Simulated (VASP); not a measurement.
# Ba8Zn4F23 (a cell with a defect) in VASP: further runs, part 2 of 2

VASP 6.6.1. The steps go on from the part before.

## Step 4: Single point, LDA

INCAR reads:

```
SYSTEM = Ba8Zn4F23
PREC = Accurate
ENCUT = 520
EDIFF = 1E-7
ISMEAR = 0
SIGMA = 0.01
LREAL = Auto
LASPH = .True.
NELM = 100
ALGO = Normal
ISIF = 2
LWAVE = .False.
LCHARG = .False.
GGA = CA
NBANDS = 168
NELECT = 288.0
```

KPOINTS reads:

```
Automatic mesh
0
Gamma
  1 1 1
  0.25 0.25 0.25
```

POSCAR reads:

```
Ba8Zn4F23
1.0
    0.0000000000     -8.0738853000      0.0000000000
    8.0738853000      0.0000000000      0.0000000000
   -2.0184713300      2.0184713300      7.7571255300
Ba Zn F
8 4 23
Direct
    0.4146708679      0.4172623092      0.7005311412
    0.0731774463      0.0733985294      0.2929451111
    0.4111439824      0.9303167034      0.6970910783
    0.0818461777      0.5752259883      0.3023003806
    0.9367813770      0.4200400753      0.7007567402
    0.5757533153      0.0812942226      0.3169528443
    0.9286842502      0.9283302695      0.6962388296
    0.5725902282      0.5752257623      0.3033601804
    0.2531599353      0.2478441550      0.0034225307
    0.2546642376      0.7478595026      0.0000643280
    0.7493475209      0.2498632144     -0.0117415916
    0.7547088377      0.7459170358      0.0111389199
    0.3171514288      0.3156593342      0.2478535371
    0.1864396561      0.1869049835      0.7570424092
    0.3043977379     -0.0000674494      0.0079577157
    0.1232258398      0.3730438549      0.4919506569
    0.3669970197      0.1244757394      0.4978231930
   -0.0010985106      0.2008823127     -0.0009691734
    0.3212932809      0.8053282721      0.2437632333
    0.1867212640      0.6907879988      0.7563689639
    0.2075291539      0.4966597166     -0.0001820262
    0.1194749804      0.8714695622      0.4886957141
    0.3821844950      0.6275497592      0.5122875716
   -0.0011439832      0.7819264674      0.0015262097
    0.8001307970      0.2840418454      0.2275292559
    0.6867146975      0.1908774579      0.7484940108
    0.7112671717     -0.0651377148     -0.0895402553
    0.6291956737      0.3890146545      0.5186289669
    0.8795315350      0.1281530135      0.4995833811
    0.5022329125      0.2895167373     -0.0061348756
    0.8010476539      0.8236317003      0.2517696784
    0.7947078060      0.5031839718     -0.0170675335
    0.6257452489      0.8716587002      0.5118246423
    0.8723126735      0.6214012567      0.5028822835
    0.5066026459      0.6914047510     -0.0159785992
```

On the command line:

```sh
> cat potpaw_LDA.64/Ba_sv/POTCAR potpaw_LDA.64/Zn/POTCAR potpaw_LDA.64/F/POTCAR > POTCAR
> mpirun -np 1 vasp_std > vasp.out
```

Run time: 2.3 min. Hardware: 1 thread of Intel Xeon Platinum 8559C (Emerald Rapids), shared host; peak memory 0.41 GiB.

The run converged. Its results:

* Free energy: -199.3537 eV
* Largest force: 0.297 eV/Å

Forces in eV/Å, atoms in the order of the input:
```
Ba   0.015  0.002  0.192
Ba  -0.016 -0.008 -0.207
Ba  -0.016  0.000  0.223
Ba  -0.028  0.050 -0.225
Ba  -0.003  0.023  0.194
Ba   0.000 -0.017 -0.210
Ba  -0.035  0.006  0.213
Ba  -0.036 -0.040 -0.231
Zn  -0.015 -0.006  0.004
Zn  -0.003  0.002  0.001
Zn  -0.076  0.000  0.010
Zn  -0.015 -0.013 -0.085
F   -0.007  0.000  0.100
F   -0.014 -0.005 -0.087
F   -0.015  0.024  0.000
F   -0.026 -0.004  0.008
F   -0.014  0.020 -0.023
F    0.033 -0.014 -0.022
F   -0.005  0.000  0.074
F   -0.003 -0.001 -0.107
F    0.033 -0.030  0.000
F    0.010  0.014 -0.014
F   -0.003 -0.008 -0.001
F   -0.007 -0.007 -0.066
F    0.042  0.000  0.099
F    0.016 -0.010 -0.143
F    0.205 -0.004  0.214
F    0.002 -0.009 -0.012
F   -0.002 -0.021 -0.013
F   -0.030  0.014  0.007
F   -0.016 -0.001  0.126
F   -0.008  0.032  0.018
F   -0.021  0.007  0.020
F    0.009  0.007  0.004
F    0.049 -0.003 -0.061
```

Levels at points of the mesh, in eV from the Fermi level:
```tsv
k point	band 140	band 141	band 142	band 143	band 144	band 145	band 146	band 147	band 148	band 149
(0.25, 0.25, 0.25)	-0.84	-0.77	-0.50	-0.17	-0.06	4.95	6.02	6.46	6.81	6.98
```

Caveat: the k points lie up to 0.81 Å⁻¹ apart; the cell carries a net charge on a neutralising background, which shifts energy and pressure; the cell is charged against a uniform background, so pressure and absolute levels hang on convention; spin-orbit coupling is left out, which moves the levels of the heavy elements.

## Step 5: Single point, LDA

INCAR reads:

```
ALGO = Normal
EDIFF = 1E-6
ENCUT = 520
GGA = CA
ISIF = 2
ISMEAR = 0
LASPH = T
LCHARG = F
LREAL = Auto
LWAVE = F
NBANDS = 168
NELECT = 288.0
NELM = 60
PREC = Accurate
SIGMA = 0.01
```

KPOINTS is that of step 4.

POSCAR reads:

```
Ba8Zn4F23
1.0
    0.0000000000     -8.0738853000      0.0000000000
    8.0738853000      0.0000000000      0.0000000000
   -2.0184713300      2.0184713300      7.7571255300
Ba Zn F
8 4 23
Direct
    0.4140245208      0.4194980937      0.7016356741
    0.0741117174      0.0737638056      0.2933390714
    0.4097804394      0.9307017609      0.6936993580
    0.0837941479      0.5752026647      0.3004022548
    0.9379455719      0.4217574116      0.6990245264
    0.5750773663      0.0826423301      0.3169808185
    0.9280062610      0.9272371146      0.6933059133
    0.5715476363      0.5757353352      0.3038745462
    0.2528791602      0.2467787515      0.0023687898
    0.2558248138      0.7484074865      0.0015715873
    0.7511074545      0.2571037807     -0.0101094148
    0.7560144527      0.7405319440      0.0118099159
    0.3164145244      0.3152334326      0.2466295012
    0.1864051779      0.1881340853      0.7565894064
    0.3086859274     -0.0001237605      0.0069140302
    0.1240621863      0.3743610108      0.4916452603
    0.3672760640      0.1275204905      0.4983121628
   -0.0022700750      0.1966621541     -0.0016836133
    0.3217062600      0.8067285082      0.2455954841
    0.1874369555      0.6907221582      0.7573149329
    0.2057985741      0.4957631838     -0.0007029666
    0.1186779546      0.8706031771      0.4860426695
    0.3813402063      0.6270068124      0.5111076242
    0.0040078302      0.7847397536      0.0093416047
    0.8000638750      0.2803082872      0.2265654969
    0.6858208714      0.1849994144      0.7517501138
    0.7047207601     -0.1120224502     -0.1318559299
    0.6296613416      0.3895958802      0.5213407962
    0.8794738796      0.1302141645      0.5000631980
    0.5033709212      0.2913182431     -0.0048922761
    0.8006599246      0.8295258288      0.2498283665
    0.8019133001      0.5012118521     -0.0146135317
    0.6245379133      0.8727599186      0.5057646656
    0.8727771319      0.6203892264      0.4982634334
    0.5067588673      0.6854681189     -0.0078896493
```

Potentials or basis: VASP PAW LDA potentials, release 64 (Ba_sv, Zn, F).

On the command line:

```sh
> cat potpaw_LDA.64/Ba_sv/POTCAR potpaw_LDA.64/Zn/POTCAR potpaw_LDA.64/F/POTCAR > POTCAR
> mpirun -np 1 vasp_std > vasp.out
```

OUTCAR:

```text
EDIFF = 1E-6
   ENCUT = 520
   GGA = CA
   ISIF = 2
   ISMEAR = 0
   LASPH = T
   LREAL = Auto
   NELECT = 288.0
   NELM = 60
   PREC = Accurate

 ion  position               nearest neighbor table
   1  0.414  0.419  0.702-  17 2.51  16 2.52  28 2.53  23 2.54  35 2.75  30 2.80  14 2.81  20 2.88
                            26 2.92  21 3.25   9 3.62  10 3.63  11 3.63  12 3.77   5 3.84   3 3.93
   2  0.074  0.074  0.293-  17 2.52  22 2.52  16 2.54  29 2.56  18 2.79  25 2.80  24 2.82  31 2.86
                            13 2.92  19 2.96  15 3.32   9 3.63  12 3.64  10 3.67  11 3.73   6 4.00
   3  0.410  0.931  0.694-  17 2.50  22 2.52  23 2.52  27 2.54  33 2.57  14 2.79  15 2.83  20 2.87
                            26 2.90  30 3.29   9 3.61  10 3.68  11 3.75   7 3.89   1 3.93   6 4.11
   4  0.084  0.575  0.300-  22 2.47  16 2.50  23 2.57  34 2.60  21 2.83  13 2.84  19 2.87  32 2.94
                            31 3.09  25 3.15  24 3.21  12 3.60  10 3.65   9 3.66  11 3.72   8 3.93
   5  0.938  0.422  0.699-  29 2.49  16 2.51  28 2.54  34 2.54  32 2.78  14 2.79  21 2.80  20 2.83
                            26 2.97  11 3.63   9 3.66  10 3.67  12 3.75   1 3.84   7 3.98   7 4.09
   6  0.575  0.083  0.317-  17 2.48  29 2.53  33 2.54  28 2.60  25 2.77  31 2.78  15 2.85  13 2.86
                            19 2.87   9 3.70  10 3.74  12 3.81  11 3.88   2 4.00   8 4.01   8 4.07
   7  0.928  0.927  0.693-  29 2.52  33 2.53  22 2.53  34 2.58  27 2.63  14 2.83  18 2.83  20 2.88
[... 429 lines left out ...]
 [bands above 156 left out]

------------------------ aborting loop because EDIFF is reached ----------------------------------------

  FORCE on cell =-STRESS in cart. coord.  units (eV):
  Direction    XX          YY          ZZ          XY          YZ          ZX
  --------------------------------------------------------------------------------------
  -------------------------------------------------------------------------------------
  Total        1.5609001      2.1212126      4.5063401      0.6412203     -0.3515127     -0.9765765
  in kB        4.9456083      6.7209213     14.2780395      2.0316639     -1.1137445     -3.0942178
  external PRESSURE =       8.6481897 kB  Pullay stress =       0.0000000 kB

 VOLUME and BASIS-vectors are now :
 -----------------------------------------------------------------------------
  energy-cutoff  :      520.00
  volume of cell :      505.67
      direct lattice vectors                 reciprocal lattice vectors
     0.000000000 -8.073885300  0.000000000     0.000000000 -0.123856107  0.032228433
     8.073885300  0.000000000  0.000000000     0.123856107  0.000000000  0.032228433
    -2.018471330  2.018471330  7.757125530     0.000000000  0.000000000  0.128913732

 POSITION                                       TOTAL-FORCE (eV/Angst)
 -----------------------------------------------------------------------------------
      1.97075     -1.92656      5.44268         0.023906     -0.005600      0.195320
      0.00346     -0.00627      2.27547        -0.005252      0.001843     -0.200331
      6.11417     -1.90831      5.38111         0.002818      0.044710      0.184385
      4.03777     -0.07019      2.33026        -0.017870      0.048188     -0.221906
      1.99426     -6.16190      5.42242         0.012608      0.032262      0.197529
      0.02743     -4.00329      2.45886         0.023383     -0.017233     -0.214987
[... 27 lines left out ...]
      4.00322     -6.04097      3.86509        -0.000884      0.002633     -0.002386
      3.53184     -2.08897      7.69592         0.028881     -0.011676     -0.042499
 -----------------------------------------------------------------------------------
    total drift:                               -0.007832     -0.000110      0.013813

  FREE ENERGIE OF THE ION-ELECTRON SYSTEM (eV)
  ---------------------------------------------------
  free  energy   TOTEN  =      -199.1758691735 eV

  energy  without entropy=     -199.1758691735  energy(sigma->0) =     -199.17586917
```

OSZICAR:

```text
N       E                     dE             d eps       ncg     rms          rms(c)
DAV:   1     0.385596250610E+04    0.38560E+04   -0.13878E+05   336   0.185E+03
DAV:   2     0.338601104498E+03   -0.35174E+04   -0.33627E+04   376   0.516E+02
DAV:   3    -0.181739080874E+03   -0.52034E+03   -0.51178E+03   352   0.209E+02
[... 11 lines left out ...]
DAV:  15    -0.199175872337E+03    0.13722E-03   -0.22238E-03   480   0.218E-01    0.388E-02
DAV:  16    -0.199175882973E+03   -0.10637E-04   -0.41554E-04   408   0.122E-01    0.382E-02
DAV:  17    -0.199175875235E+03    0.77385E-05   -0.10102E-04   448   0.115E-01    0.217E-02
DAV:  18    -0.199175869411E+03    0.58240E-05   -0.51856E-05   392   0.265E-02    0.739E-03
DAV:  19    -0.199175869174E+03    0.23744E-06   -0.65434E-06   352   0.190E-02
   1 F= -.19917587E+03 E0= -.19917587E+03  d E =-.266869E-20
```

It took 2.3 min on 1 thread of Intel Xeon Platinum 8559C (Emerald Rapids), shared host; peak memory 0.4 GiB.

Results:

```
Free energy   : -199.1759 eV
Largest force : 0.283 eV/Å
```

Forces on the atoms (eV/Å):
```
Ba   0.024 -0.006  0.195
Ba  -0.005  0.002 -0.200
Ba   0.003  0.045  0.184
Ba  -0.018  0.048 -0.222
Ba   0.013  0.032  0.198
Ba   0.023 -0.017 -0.215
Ba  -0.032 -0.020  0.177
Ba  -0.051 -0.042 -0.220
Zn  -0.007 -0.008  0.013
Zn  -0.004  0.003 -0.009
Zn  -0.038 -0.002  0.003
Zn  -0.036  0.004 -0.071
F   -0.003  0.003  0.098
F   -0.010  0.002 -0.087
F   -0.015  0.019  0.000
F   -0.030 -0.002 -0.003
F   -0.003  0.020 -0.022
F    0.018 -0.014 -0.027
F   -0.003 -0.007  0.081
F   -0.002 -0.002 -0.096
F    0.022 -0.031 -0.001
F    0.002  0.012 -0.022
F   -0.001 -0.006  0.008
F   -0.022 -0.015 -0.042
F    0.020  0.002  0.107
F    0.018 -0.005 -0.148
F    0.190 -0.022  0.209
F    0.011 -0.007 -0.017
F   -0.005 -0.021 -0.019
F   -0.031  0.014  0.002
F   -0.011  0.004  0.118
F   -0.023  0.017  0.024
F   -0.023  0.009  0.050
F   -0.001  0.003 -0.002
F    0.029 -0.012 -0.042
```

Caveat: the k points lie up to 0.81 Å⁻¹ apart; the cell carries a net charge on a neutralising background, which shifts energy and pressure; the cell is charged against a uniform background, so pressure and absolute levels hang on convention; spin-orbit coupling is left out, which moves the levels of the heavy elements.

## Step 6: Single point, LDA

INCAR reads:

```
SYSTEM = Ba8Zn4F23
PREC = Accurate
ENCUT = 520
EDIFF = 1E-6
ISMEAR = 0
SIGMA = 0.01
LREAL = Auto
LASPH = .TRUE.
NELM = 100
ALGO = Normal
ISIF = 2
LWAVE = .FALSE.
LCHARG = .FALSE.
NELECT = 288.0
NBANDS = 168
```

KPOINTS is that of step 5.

POSCAR reads:

```
Ba8Zn4F23
1.0
    0.0000000000     -8.0738853000      0.0000000000
    8.0738853000      0.0000000000      0.0000000000
   -2.0184713300      2.0184713300      7.7571255300
Ba Zn F
8 4 23
Direct
    0.4147446906      0.4222876514      0.7027035954
    0.0755351731      0.0743300532      0.2946721683
    0.4101812681      0.9307134337      0.6921334429
    0.0849651070      0.5747949539      0.2994323079
    0.9383692359      0.4234378434      0.6977852787
    0.5748005737      0.0839625381      0.3165162134
    0.9273214515      0.9261152169      0.6915307712
    0.5710916078      0.5757193674      0.3043427608
    0.2528318626      0.2462881729      0.0014201137
    0.2561581970      0.7489920498      0.0020886603
    0.7528362545      0.2610924592     -0.0075316559
    0.7568779721      0.7383612365      0.0117335990
    0.3160987264      0.3147900628      0.2455565522
    0.1869553771      0.1889582542      0.7561852618
    0.3114829925     -0.0002184878      0.0057419465
    0.1252445231      0.3752546390      0.4920847272
    0.3685508612      0.1296117472      0.4991685367
   -0.0024022060      0.1939946886     -0.0019495624
    0.3207333158      0.8074183322      0.2461392423
    0.1881814628      0.6902624126      0.7576156886
    0.2047045315      0.4957268724     -0.0013049937
    0.1189585290      0.8700068502      0.4854280088
    0.3804533844      0.6266515809      0.5094900147
    0.0054272701      0.7896389308      0.0114017750
    0.8010642523      0.2800525158      0.2279189621
    0.6858819304      0.1767889910      0.7557308409
    0.6971307067     -0.1642639925     -0.1720121706
    0.6301128349      0.3891245216      0.5227400258
    0.8795026279      0.1315303970      0.5005760168
    0.5043743584      0.2922905925     -0.0042023298
    0.8011372177      0.8343685543      0.2468937743
    0.8064237779      0.5000660693     -0.0127719991
    0.6237714874      0.8738680549      0.5003437143
    0.8731416273      0.6196060711      0.4945779187
    0.5069954958      0.6843934829     -0.0026805032
```

Potentials or basis: VASP PAW LDA potentials, release 64 (Ba_sv, Zn, F).

On the command line:

```sh
> cat potpaw_LDA.64/Ba_sv/POTCAR potpaw_LDA.64/Zn/POTCAR potpaw_LDA.64/F/POTCAR > POTCAR
> mpirun -np 1 vasp_std > vasp.out
```

Run time: 2.2 min. Hardware: 1 thread of Intel Xeon Platinum 8559C (Emerald Rapids), shared host; peak memory 0.41 GiB.

Results (log left out):

```yaml
Free_energy: -199.0896 eV
Largest_force: 0.236 eV/Å
```

Forces in eV/Å, atoms in the order of the input:
```
Ba   0.023 -0.011  0.207
Ba   0.011 -0.002 -0.187
Ba   0.023  0.047  0.185
Ba  -0.009  0.040 -0.225
Ba   0.033  0.039  0.215
Ba   0.037 -0.010 -0.233
Ba   0.003 -0.066  0.161
Ba  -0.045 -0.033 -0.205
Zn  -0.001 -0.006  0.006
Zn   0.006  0.009  0.000
Zn   0.000 -0.004  0.004
Zn  -0.017  0.013 -0.052
F    0.001  0.007  0.097
F   -0.003  0.009 -0.084
F   -0.011  0.006  0.000
F   -0.019 -0.010 -0.005
F    0.007  0.020  0.000
F    0.011 -0.005 -0.019
F    0.005  0.001  0.082
F    0.010 -0.002 -0.093
F    0.013 -0.025  0.000
F    0.000  0.012 -0.005
F    0.002  0.004  0.012
F   -0.007 -0.009 -0.022
F    0.014 -0.001  0.113
F   -0.009 -0.001 -0.139
F   -0.034 -0.010  0.020
F    0.001 -0.002 -0.015
F   -0.011 -0.017 -0.017
F   -0.022  0.011  0.010
F    0.010  0.002  0.134
F   -0.040 -0.005  0.027
F   -0.014  0.008  0.053
F    0.008 -0.008 -0.009
F    0.026  0.000 -0.017
```

Levels at points of the mesh, in eV from the Fermi level:
| k point | band 142 | band 143 | band 144 | band 145 | band 146 | band 147 |
| --- | --- | --- | --- | --- | --- | --- |
| (0.25, 0.25, 0.25) | -0.45 | -0.25 | -0.07 | 5.07 | 5.90 | 6.39 |

Caveat: the k points lie up to 0.81 Å⁻¹ apart; the cell carries a net charge on a neutralising background, which shifts energy and pressure; the cell is charged against a uniform background, so pressure and absolute levels hang on convention; spin-orbit coupling is left out, which moves the levels of the heavy elements.
